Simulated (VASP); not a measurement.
# Lattice of CaHCl across functionals and dispersion corrections, part 3 of 3

How close do the usual functionals, with and without dispersion, come to the cell of CaHCl? LASPH is on for some levels and off for others; the table marks which. The start is a cell from a database of measured crystal structures.

VASP 6.6.1, plane waves and PAW; the level of theory is named at each step.

So far. Step 3 (Relaxation with LDA): It ends at 15.34 Å³/atom, -8.9 % from the start, with -0.08 GPa left. The conventional cell has a = 3.731 and c = 6.610 Å. Step 4 (Relaxation with PBE): It ends at 17.26 Å³/atom, +2.5 % from the start, with -0.06 GPa left. The conventional cell has a = 3.804 and c = 7.157 Å.

### 5. Relaxation with r2SCAN (continued)

Level of this step: r2SCAN; plane waves and PAW (Ca_sv, H, Cl) (VASP).

Relaxation path:

```tsv
step	energy less that of the first step (eV)	largest force (eV/Å)	pressure (GPa)	volume (Å³)
1	0.0000	0.0557	-0.54	101.03
2	-0.0023	0.0387	-0.12	100.20
3	-0.0025	0.0310	0.08	99.83
4	-0.0028	0.0249	0.07	99.88
5	-0.0035	0.0153	0.04	100.02
6	-0.0036	0.0350	0.00	100.31
7	-0.0037	0.0224	0.01	100.21
8	-0.0039	0.0044	-0.01	100.29
```

```tsv
conventional cell, symmetrised	before	after	change
a (Å)	3.844	3.818	-0.7 %
b (Å)	3.844	3.818	-0.7 %
c (Å)	6.837	6.882	+0.7 %
volume (Å³/atom)	16.84	16.72	-0.7 %
```

The atoms that moved most (Å, as changes of fractional coordinates times the final cell):

```tsv
atom	dx	dy	dz	length
Cl5	0.000	0.000	0.019	0.019
Cl6	0.000	0.000	-0.019	0.019
Ca1	0.000	0.000	-0.018	0.018
Ca2	0.000	0.000	0.018	0.018
```

Final coordinates:

```xyz
6
Lattice="3.8176 0.0000 0.0000 0.0000 3.8176 0.0000 0.0000 0.0000 6.8817" Properties=species:S:1:pos:R:3 pbc="T T T"
Ca    1.9088    0.0000    1.3236
Ca    0.0000    1.9088    5.5581
H     0.0000    0.0000    0.0000
H     1.9088    1.9088    0.0000
Cl    1.9088    0.0000    4.4886
Cl    0.0000    1.9088    2.3931
```

It ends at 16.72 Å³/atom, -0.7 % from the start, with -0.01 GPa left. The conventional cell has a = 3.818 and c = 6.882 Å.

### 6. Relaxation with PBEsol + D3(BJ)

This step: PBEsol with D3(BJ); plane waves and PAW (Ca_sv, H, Cl) (VASP 6.6.1).

A dispersion term adds the long-range attraction that semilocal functionals lack. D3 with Becke-Johnson damping keeps a finite attraction at short range.

The input, INCAR:

```
SYSTEM = CaHCl
PREC = Accurate
ENCUT = 520
EDIFF = 1E-06
NELM = 100
ISMEAR = -1
SIGMA = 0.05
LREAL = .FALSE.
ALGO = Normal
GGA = PS
IVDW = 12
NBANDS = 24
LORBIT = 11
LWAVE = .FALSE.
LCHARG = .FALSE.
KPAR = 2
IBRION = 2
NSW = 60
ISIF = 3
EDIFFG = -0.01
```

The input, POSCAR:

```
CaHCl
1.0
    3.8440000000      0.0000000000      0.0000000000
    0.0000000000      3.8440000000      0.0000000000
    0.0000000000      0.0000000000      6.8370000000
Ca H Cl
2 2 2
Direct
    0.5000000000      0.0000000000      0.1949000000
    0.0000000000      0.5000000000      0.8051000000
    0.0000000000      0.0000000000      0.0000000000
    0.5000000000      0.5000000000      0.0000000000
    0.5000000000      0.0000000000      0.6495000000
    0.0000000000      0.5000000000      0.3505000000
```

The input, KPOINTS:

```
Automatic mesh
0
Gamma
5 5 3
0 0 0
```

The projector-augmented-wave data sets are Ca_sv, H and Cl (PBE family, release 64).

Run with:

```bash
mpirun -np 2 vasp_std
```

What it wrote:

```text
[banner, memory and clock lines left out]
running    2 mpi-ranks, on    1 nodes
[...]
[... a notice as in an earlier step ...]

 LDA part: xc-table for (Slater+PW92), standard interpolation
 POSCAR, INCAR and KPOINTS ok, starting setup
[...]
entering main loop
       N       E                     dE             d eps       ncg     rms          rms(c)
[... 15 cycles as in an earlier step ...]
   1 F= -.25245633E+02 E0= -.25245633E+02  d E =-.252456E+02
[... from here on, the cycles between the ionic steps are left out ...]
   2 F= -.25355475E+02 E0= -.25355475E+02  d E =-.109842E+00
   3 F= -.25365054E+02 E0= -.25365054E+02  d E =-.119421E+00
   4 F= -.25365088E+02 E0= -.25365088E+02  d E =-.119454E+00
   5 F= -.25365413E+02 E0= -.25365413E+02  d E =-.325141E-03
   6 F= -.25365993E+02 E0= -.25365993E+02  d E =-.905705E-03
   7 F= -.25366052E+02 E0= -.25366052E+02  d E =-.964717E-03
   8 F= -.25366098E+02 E0= -.25366098E+02  d E =-.451986E-04
 trial-energy change:   -0.000045  1 .order   -0.000047   -0.000078   -0.000017
 step:   2.5728(harm=  2.5728)  dis= 0.00218  next Energy=   -25.366102 (dE=-0.496E-04)
 reached required accuracy - stopping structural energy minimisation
```

Run time: 92 s. Hardware: 2 MPI ranks of Intel Xeon Platinum 8175M at 2.50GHz (Skylake/Cascade Lake), shared host; peak memory 0.46 GiB.

Parts of OUTCAR (step 6):

```text
 Edisp (eV)   -1.26410

 Edisp (eV)   -1.26336

  Total      -0.01072    -0.01072    -0.01193     0.00000     0.00000    -0.00000
  in kB      -0.18587    -0.18587    -0.20686     0.00000     0.00000    -0.00000
  external pressure =       -0.19 kB  Pullay stress =        0.00 kB

 POSITION                                       TOTAL-FORCE (eV/Angst)
 -----------------------------------------------------------------------------------
      1.87095      0.00000      1.28843        -0.000000      0.000000      0.000937
      3.74191      1.87095      5.31003         0.000000     -0.000000     -0.000937
      3.74191      0.00000      0.00000         0.000000      0.000000     -0.000000
      1.87095      1.87095      0.00000         0.000000      0.000000     -0.000000
      1.87095      3.74191      4.29023         0.000000      0.000000     -0.006740
     -0.00000      1.87095      2.30823        -0.000000      0.000000      0.006740
 -----------------------------------------------------------------------------------
    total drift:                                0.000000      0.000000      0.000000

  FREE ENERGIE OF THE ION-ELECTRON SYSTEM (eV)
  ---------------------------------------------------
  free  energy   TOTEN  =       -25.3660975562 eV

  energy  without entropy=      -25.3660975562  energy(sigma->0) =      -25.36609756

[... 2 parts as in an earlier step ...]

[... 2 further parts left out ...]
[key lines of the parts left out:]
E-fermi :   3.5747
```

It ends at 15.40 Å³/atom, -8.5 % from the start, with -0.02 GPa left. The conventional cell has a = 3.742 and c = 6.598 Å. Against plain PBEsol, the dispersion term moves a by -1.1 % and c by -2.1 %.

### 7. The cells as a table

This step: relaxed cells at several levels; plane waves and PAW (VASP 6.6.1).

No new run; the numbers come from the runs before.

Lengths are those of the conventional cell; cost is the wall time of each run, as given at its step, times its ranks, without the set-up around it; LASPH differs between rows, which moves results and costs too. Results by level, by row:

```tsv
level	volume (Å³/atom)	change from the start (%)	a (Å)	c (Å)	cost (core minutes)	LASPH
PBEsol	16.07	-4.6	3.782	6.741	2.77	off
LDA	15.34	-8.9	3.731	6.61	2.6	off
PBE	17.26	2.5	3.804	7.157	4.1	off
r2SCAN	16.72	-0.7	3.818	6.882	13.5	on
PBEsol + D3(BJ)	15.4	-8.5	3.742	6.598	3.07	off
```

### 8. Outcome

* volume, PBEsol: 16.07 Å³/atom
* volume, LDA: 15.34 Å³/atom
* volume, PBE: 17.26 Å³/atom
* volume, r2SCAN: 16.72 Å³/atom
* volume, PBEsol + D3(BJ): 15.40 Å³/atom

**Reading.** For CaHCl the levels give volumes between 15.34 Å³/atom (LDA) and 17.26 Å³/atom (PBE), a spread of 12.5 %, while the cost of the finished runs spans a factor of 5.2. Against the volume of the start, a cell from experiment, r2SCAN comes nearest (-0.7 %) and LDA lies farthest (-8.9 %); thermal expansion is in that cell alone. Within 2 % of it: r2SCAN. The costs hold the number of ionic steps as well as the price of the functional. Against the listed lengths the levels give a from -2.9 % to -0.7 % and c from -3.5 % to +4.7 %. Adding D3(BJ) to PBEsol changes the volume by -4.2 % (a by -1.1 % and c by -2.1 %). Within 0.02 Å all end in space group P4/nmm; the runs can't lower the symmetry of the start. LASPH is on for some levels and off for others, so differences between them are not the functional's alone. Each is a single relaxation on the plane waves of the start cell, so larger changes of volume carry a basis-set error that was not tested here. Zero-point and thermal expansion are not included.

[Lines on the potential files, build, host, timing and source positions are cut from VASP's logs without a mark.]

[Logs are printed without paths, hosts, clocks, repeated set-up lines and the standing remarks that a program may print on its own settings, such as how far it seeks lower states.]

[Hosts, paths, dates, database ids (printed as entryN), source tags and the programs' standing remarks are cut or masked in the printed files.]

[A measured line is paired with the nearest computed mode of its activity, which favours agreement.]

[In band tables of VASP the shares of atoms and orbitals are scaled to a sum of 1 inside the atoms' spheres.]
